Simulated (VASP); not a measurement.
# AlSi27C28 (a cell with a defect) in VASP: a series of runs

One crystal, AlSi27C28 (a cell with a defect), is run at these levels: PBE, HSE06; tasks: relaxation of the atoms, single point.

Everything below comes from runs of VASP 6.6.1. Logs are shortened: lines on timing, memory, paths and dates and some standing lists are left out, and cuts for length are marked.

## 1. Starting point

The cell holds a defect, 56 atoms: a = 8.184 Å, b = 8.184 Å, c = 10.127 Å, α = 90.00°, β = 90.00°, γ = 120.00°.

## 2. Relaxation of the atoms, PBE, collinear spin, ferromagnetic start

Input file INCAR:

```
SYSTEM = AlSi27C28
PREC = Normal
ENCUT = 450
EDIFF = 1E-6
ISMEAR = 0
SIGMA = 0.01
LREAL = Auto
LASPH = .True.
NELM = 150
ALGO = Normal
ISIF = 2
LWAVE = .False.
LCHARG = .False.
ISPIN = 2
MAGMOM = 0.2 0 0 0 0 0 0 0 0 0 0 0 0 0 0 0 0 0 0 0 0 0 0 0 0 0 0 0 0.2 0 0 0 0 0 0 0 0 0 0 0 0 0 0 0 0 0 0 0 0 0.2 0.2 0.2 0 0 0 0
LORBIT = 11
GGA = PE
IBRION = 2
NSW = 70
EDIFFG = -0.025
AMIX = 0.2
BMIX = 1E-4
AMIX_MAG = 0.8
BMIX_MAG = 1E-4
ICORELEVEL = 1
ISYM = 0
KPAR = 4
NCORE = 2
```

Input file KPOINTS:

```
Automatic mesh
0
Gamma
  2 2 2
  0 0 0
```

Input file POSCAR:

```
AlSi27C28
1.0
    1.5465940000      8.0363460000      0.0000000000
   -7.7329770000     -2.6787820000      0.0000000000
    0.0000000000      0.0000000000     10.1265810000
Al Si C
1 27 28
Direct
    0.3347086200      0.6619103200      0.9339038400
    0.1904760000      0.2380950000      0.9378460000
    0.6190474300      0.5238092900      0.9378460000
    0.0476188600      0.8095235700      0.9378460000
    0.4761902900      0.0952378600      0.9378460000
    0.9047617100      0.3809521400      0.9378460000
    0.7619045700      0.9523807100      0.9378460000
    0.5238097100      0.9047621400      0.4378460000
    0.3809525700      0.4761907100      0.4378460000
    0.8095240000      0.7619050000      0.4378460000
    0.2380954300      0.0476192900      0.4378460000
    0.6666668600      0.3333335700      0.4378460000
    0.0952382900      0.6190478600      0.4378460000
    0.9523811400      0.1904764300      0.4378460000
    0.2857142900      0.8571428600      0.6878980000
    0.1428571400      0.4285714300      0.6878980000
    0.5714285700      0.7142857100      0.6878980000
    0.0000000000      0.0000000000      0.6878980000
    0.4285714300      0.2857142900      0.6878980000
    0.8571428600      0.5714285700      0.6878980000
    0.7142857100      0.1428571400      0.6878980000
    0.2857142900      0.8571428600      0.1878980000
    0.1428571400      0.4285714300      0.1878980000
    0.5714285700      0.7142857100      0.1878980000
    0.0000000000      0.0000000000      0.1878980000
    0.4285714300      0.2857142900      0.1878980000
    0.8571428600      0.5714285700      0.1878980000
    0.7142857100      0.1428571400      0.1878980000
    0.3374078600      0.6721592600      0.7600231900
    0.1904760000      0.2380950000      0.7498070000
    0.6190474300      0.5238092900      0.7498070000
    0.0476188600      0.8095235700      0.7498070000
    0.4761902900      0.0952378600      0.7498070000
    0.9047617100      0.3809521400      0.7498070000
    0.7619045700      0.9523807100      0.7498070000
    0.5238097100      0.9047621400      0.2498070000
    0.3809525700      0.4761907100      0.2498070000
    0.8095240000      0.7619050000      0.2498070000
    0.2380954300      0.0476192900      0.2498070000
    0.6666668600      0.3333335700      0.2498070000
    0.0952382900      0.6190478600      0.2498070000
    0.9523811400      0.1904764300      0.2498070000
    0.2857142900      0.8571428600      0.5004470000
    0.1428571400      0.4285714300      0.5004470000
    0.5714285700      0.7142857100      0.5004470000
    0.0000000000      0.0000000000      0.5004470000
    0.4285714300      0.2857142900      0.5004470000
    0.8571428600      0.5714285700      0.5004470000
    0.7142857100      0.1428571400      0.5004470000
    0.2921692900      0.8529238400      0.9977450800
    0.1464455600      0.4285166700      0.0073543900
    0.5648838200      0.7169500000      0.0039577900
    0.0000000000      0.0000000000      0.0004470000
    0.4285714300      0.2857142900      0.0004470000
    0.8571428600      0.5714285700      0.0004470000
    0.7142857100      0.1428571400      0.0004470000
```

Potentials or basis: VASP PAW PBE potentials, release 64 (Al, Si, C).

Started as:

```bash
$ cat potpaw_PBE.64/Al/POTCAR potpaw_PBE.64/Si/POTCAR potpaw_PBE.64/C/POTCAR > POTCAR
$ mpirun -np 8 vasp_std > vasp.out
```

OUTCAR:

```text
SYSTEM = AlSi27C28
   PREC = Normal
   ENCUT = 450
   EDIFF = 1E-6
   ISMEAR = 0
   LREAL = Auto
   LASPH = .True.
   NELM = 150
   ISIF = 2
   ISPIN = 2
   LORBIT = 11
   GGA = PE
   IBRION = 2
   NSW = 70
   EDIFFG = -0.025
   AMIX = 0.2
   AMIX_MAG = 0.8
   ISYM = 0

 ion  position               nearest neighbor table
   1  0.335  0.662  0.934-  29 1.76  52 1.85  50 1.88  51 1.91  17 3.05  16 3.05   3 3.05   2 3.05
                            15 3.09   7 3.09   6 3.09  24 3.12  23 3.12   5 3.13   4 3.13  22 3.16
   2  0.190  0.238  0.938-  53 1.90  54 1.90  51 1.90  30 1.90   1 3.05   6 3.09   5 3.09   4 3.09
                             7 3.09   3 3.09  18 3.10  16 3.10  19 3.10  25 3.10  23 3.10  26 3.10
   3  0.619  0.524  0.938-  54 1.90  55 1.90  31 1.90  52 1.96   1 3.05   6 3.09   7 3.09   5 3.09
                             4 3.09   2 3.09  19 3.10  17 3.10  20 3.10  26 3.10  24 3.10  27 3.10
   4  0.048  0.810  0.938-  55 1.90  53 1.90  32 1.90  50 1.95   7 3.09   6 3.09   2 3.09   3 3.09
                             5 3.09  20 3.10  18 3.10  15 3.10  27 3.10  25 3.10  22 3.10   1 3.13
   5  0.476  0.095  0.938-  50 1.89  54 1.90  56 1.90  33 1.90   7 3.09   2 3.09   3 3.09   6 3.09
                             4 3.09  15 3.10  19 3.10  21 3.10  22 3.10  26 3.10  28 3.10   1 3.13
   6  0.905  0.381  0.938-  56 1.90  55 1.90  34 1.90  51 1.95   3 3.09   2 3.09   4 3.09   7 3.09
                             5 3.09   1 3.09  21 3.10  20 3.10  16 3.10  28 3.10  27 3.10  23 3.10
   7  0.762  0.952  0.938-  56 1.90  53 1.90  35 1.90  52 1.91   1 3.09   5 3.09   4 3.09   3 3.09
                             6 3.09   2 3.09  17 3.10  21 3.10  18 3.10  24 3.10  28 3.10  25 3.10
   8  0.524  0.905  0.438-  49 1.90  45 1.90  43 1.90  36 1.90  11 3.09  10 3.09  12 3.09   9 3.09
                            13 3.09  14 3.09  28 3.10  24 3.10  22 3.10  21 3.10  17 3.10  15 3.10
   9  0.381  0.476  0.438-  45 1.90  47 1.90  44 1.90  37 1.90  13 3.09  12 3.09  11 3.09   8 3.09
[... 65 lines left out ...]
  55  0.857  0.571  0.000-   4 1.90   6 1.90   3 1.90  27 1.90
  56  0.714  0.143  0.000-   6 1.90   7 1.90   5 1.90  28 1.90

IMPORTANT INFORMATION: All symmetrisations will be switched off!
NOSYMM: (Re-)initialisation of all symmetry stuff for point group C_1.

----------------------------------------------------------------------------------------

                                     Primitive cell

  volume of cell :     587.3608

  direct lattice vectors                    reciprocal lattice vectors
     1.546594000  8.036346000  0.000000000    -0.046184391  0.133322844  0.000000000
    -7.732977000 -2.678782000  0.000000000    -0.138553173  0.026664545  0.000000000
     0.000000000  0.000000000 10.126581000     0.000000000  0.000000000  0.098750012

  length of vectors
     8.183813905  8.183813676 10.126581000     0.141095637  0.141095640  0.098750012

  position of ions in fractional coordinates (direct lattice)
     0.334708620  0.661910320  0.933903840
     0.190476000  0.238095000  0.937846000
     0.619047430  0.523809290  0.937846000
     0.047618860  0.809523570  0.937846000
     0.476190290  0.095237860  0.937846000
     0.904761710  0.380952140  0.937846000
[... 48 lines left out ...]
     0.857142860  0.571428570  0.000447000
     0.714285710  0.142857140  0.000447000

  ion indices of the primitive-cell ions
   primitive index   ion index
                 1           1
                 2           2
                 3           3
                 4           4
                 5           5
                 6           6
[... 48 lines left out ...]
                55          55
                56          56

----------------------------------------------------------------------------------------

 KPOINTS: Automatic mesh

Automatic generation of k-mesh.
 Grid dimensions read from file:
 generate k-points for:    2    2    2

 Generating k-lattice:

  Cartesian coordinates                     Fractional coordinates (reciprocal lattice)
[... 38 lines left out ...]
  external PRESSURE =      16.6727749 kB  Pullay stress =       0.0000000 kB
[... 253 lines left out ...]
  FREE ENERGIE OF THE ION-ELECTRON SYSTEM (eV)
  ---------------------------------------------------
  free  energy   TOTEN  =      -418.4019223578 eV

  energy  without entropy=     -418.4011785141  energy(sigma->0) =     -418.40155044

[... ionic steps 4 to 9 ...]

--------------------------------------- Ionic step       10  -------------------------------------------

 number of electron     223.0000233 magnetization       0.0001137

 number of electron     223.0000233 magnetization      -0.0011743
[... 177 lines left out ...]
--------------------------------------- Ionic step       12  -------------------------------------------

 number of electron     223.0000231 magnetization      -0.0029675

 Free energy of the ion-electron system (eV)
  ---------------------------------------------------
  ext. energy  EPLUGINS =         0.00000000
  ---------------------------------------------------
  free energy    TOTEN  =      -418.53787721 eV

  energy without entropy =     -418.53661825  energy(sigma->0) =     -418.53724773

 the core state eigenenergies are
   1-  1s  -1495.3262  2s    -92.9341  2p    -54.3729
   2-  1s  -1771.3956  2s   -125.2562  2p    -81.2877
   3-  1s  -1771.3960  2s   -125.2571  2p    -81.2885
   4-  1s  -1771.3959  2s   -125.2562  2p    -81.2877
   5-  1s  -1771.3947  2s   -125.2555  2p    -81.2870
   6-  1s  -1771.3966  2s   -125.2574  2p    -81.2889
[... 48 lines left out ...]
  55-  1s   -255.8034
  56-  1s   -255.8042

 E-fermi :   7.9129     XC(G=0): -11.2839

 val. band max:        7.9097459910   @ k =   0.0000   0.0000   0.5000
 cond. band min:       7.9162101105   @ k =   0.0000   0.0000   0.5000
 fundamental gap:      0.0064641195
 Fermi energy:         7.9128874460

 spin component 1

 k-point     1 :       0.0000    0.0000    0.0000
  band No.  band energies     occupation
      1      -7.3753      1.00000
      2      -6.2109      1.00000
      3      -6.1717      1.00000
      4      -5.1194      1.00000
      5      -5.1150      1.00000
      6      -5.1146      1.00000
[... 997 lines left out ...]
    122      11.8052      0.00000
    123      12.1580      0.00000
 Fermi energy:         7.9128874460

 spin component 2

 k-point     1 :       0.0000    0.0000    0.0000
  band No.  band energies     occupation
      1      -7.3754      1.00000
      2      -6.2110      1.00000
      3      -6.1718      1.00000
      4      -5.1195      1.00000
      5      -5.1151      1.00000
      6      -5.1146      1.00000
[... 997 lines left out ...]
    122      11.8056      0.00000
    123      12.1579      0.00000
 [bands above 123 left out]

------------------------ aborting loop because EDIFF is reached ----------------------------------------

  FORCE on cell =-STRESS in cart. coord.  units (eV):
  Direction    XX          YY          ZZ          XY          YZ          ZX
  --------------------------------------------------------------------------------------
  -------------------------------------------------------------------------------------
  Total        4.8764265      4.4652054      5.1030899      0.1860420     -0.0195814     -0.0058118
  in kB       13.3017039     12.1799928     13.9199864      0.5074773     -0.0534132     -0.0158532
  external PRESSURE =      13.1338944 kB  Pullay stress =       0.0000000 kB
[... 71 lines left out ...]
  FREE ENERGIE OF THE ION-ELECTRON SYSTEM (eV)
  ---------------------------------------------------
  free  energy   TOTEN  =      -418.5378772098 eV

  energy  without entropy=     -418.5366182478  energy(sigma->0) =     -418.53724773

 reached required accuracy - stopping structural energy minimisation

 total charge

# of ion       s       p       d       tot
------------------------------------------
    1        0.396   0.466   0.000   0.863
    2        0.708   0.966   0.000   1.674
    3        0.708   0.967   0.000   1.675
    4        0.708   0.966   0.000   1.674
    5        0.708   0.967   0.000   1.675
    6        0.708   0.967   0.000   1.675
[... 48 lines left out ...]
   55        0.841   1.688   0.000   2.529
   56        0.841   1.687   0.000   2.529
--------------------------------------------------
tot         43.042  73.896   0.000 116.937

 magnetization (x)

# of ion       s       p       d       tot
------------------------------------------
    1        0.000  -0.000   0.000  -0.000
    2       -0.000  -0.000   0.000  -0.000
    3        0.000  -0.000   0.000  -0.000
    4        0.000  -0.000   0.000  -0.000
    5        0.000   0.000   0.000   0.000
    6       -0.000  -0.000   0.000  -0.000
[... 48 lines left out ...]
   55       -0.000  -0.000   0.000  -0.000
   56        0.000   0.000   0.000   0.000
--------------------------------------------------
tot         -0.000  -0.002   0.000  -0.002
```

Run time: 8.9 min. Hardware: 8 MPI ranks of Intel Xeon 6975P-C (Granite Rapids), shared host; peak memory 0.53 GiB.

Results:

| Property | Result |
| --- | --- |
| Free energy | -418.5379 eV |
| Energy gained by relaxing | 23.4 meV/atom |
| Ionic steps | 12 |
| Largest force after relaxing | 0.017 eV/Å |
| Band gap on the k mesh | none (metal or under the smearing width) |
| Net moment | 0.00 μB per cell |
| Valence electrons inside the program's atomic spheres | Al 0.86; Si 1.67, 1.68; C 2.56, 2.53, 2.54, 2.55 |

Forces on the atoms (eV/Å):
```
Al   0.007 -0.002  0.001
Si   0.003  0.004 -0.002
Si  -0.003 -0.003  0.000
Si  -0.005 -0.003 -0.002
Si  -0.007  0.002 -0.006
Si  -0.003 -0.008 -0.001
Si  -0.006 -0.001  0.002
Si   0.006  0.000 -0.007
Si  -0.006  0.004 -0.003
Si   0.004  0.006 -0.003
Si  -0.002 -0.002  0.001
Si   0.002  0.001  0.005
Si   0.002  0.003  0.000
Si   0.002  0.002 -0.001
Si   0.002 -0.007  0.009
Si  -0.004  0.006  0.001
Si   0.001 -0.002  0.000
Si   0.002 -0.001 -0.003
Si  -0.006 -0.004  0.003
Si   0.007  0.009  0.002
Si   0.012 -0.005  0.001
Si  -0.002  0.004  0.005
Si  -0.007  0.004  0.006
Si  -0.003 -0.002  0.007
Si  -0.002  0.000 -0.004
Si   0.006 -0.003 -0.001
Si   0.001  0.002 -0.002
Si   0.002  0.004 -0.006
C    0.006  0.000 -0.003
C   -0.003  0.002  0.005
C    0.001  0.005  0.001
C    0.005 -0.002  0.010
C    0.000 -0.003 -0.004
C    0.012  0.005 -0.002
C    0.008 -0.004  0.002
C   -0.003  0.002  0.004
C    0.000  0.005  0.000
C    0.001  0.005 -0.013
C   -0.003  0.004 -0.004
C    0.002  0.002  0.002
C    0.002 -0.001  0.000
C   -0.008 -0.003 -0.006
C    0.005  0.002  0.000
C   -0.001  0.005 -0.006
C    0.002 -0.002 -0.006
C    0.001  0.001  0.003
C   -0.004  0.001  0.001
C    0.001  0.008  0.000
C    0.009 -0.001 -0.002
C   -0.007 -0.007  0.006
C   -0.003 -0.009 -0.007
C   -0.003  0.000 -0.007
C   -0.003 -0.001  0.006
C    0.003 -0.002  0.007
C   -0.008 -0.014  0.006
C   -0.017 -0.003  0.004
```

Step by step:
```tsv
step	energy change (eV)	largest force (eV/Å)	pressure (GPa)
1	0.0000	6.1909	1.67
2	-0.7125	2.7365	1.65
3	-1.1741	0.8346	1.32
4	-1.2833	0.2691	1.34
5	-1.2843	0.2682	1.34
6	-1.3018	0.1474	1.32
7	-1.3020	0.1580	1.32
8	-1.3079	0.0581	1.32
9	-1.3081	0.0674	1.32
10	-1.3096	0.0356	1.31
11	-1.3096	0.0357	1.31
12	-1.3101	0.0175	1.31
```

Core levels (eV, on the scale of the bands):
| atom | levels |
| --- | --- |
| 1 Al | 1s -1495.3, 2s -92.9, 2p -54.4 |
| 2 Si | 1s -1771.4, 2s -125.3, 2p -81.3 |
| 3 Si | 1s -1771.4, 2s -125.3, 2p -81.3 |
| 4 Si | 1s -1771.4, 2s -125.3, 2p -81.3 |
| 5 Si | 1s -1771.4, 2s -125.3, 2p -81.3 |
| 6 Si | 1s -1771.4, 2s -125.3, 2p -81.3 |

Caveat: the k mesh is coarse (spacing up to 0.44 Å⁻¹), so the values aren't converged; the cutoff is under 1.25 times the usual one of these potentials, so pressure, stress and relaxed cells hold a basis-set (Pulay) error.

[end of part 1 of 2]
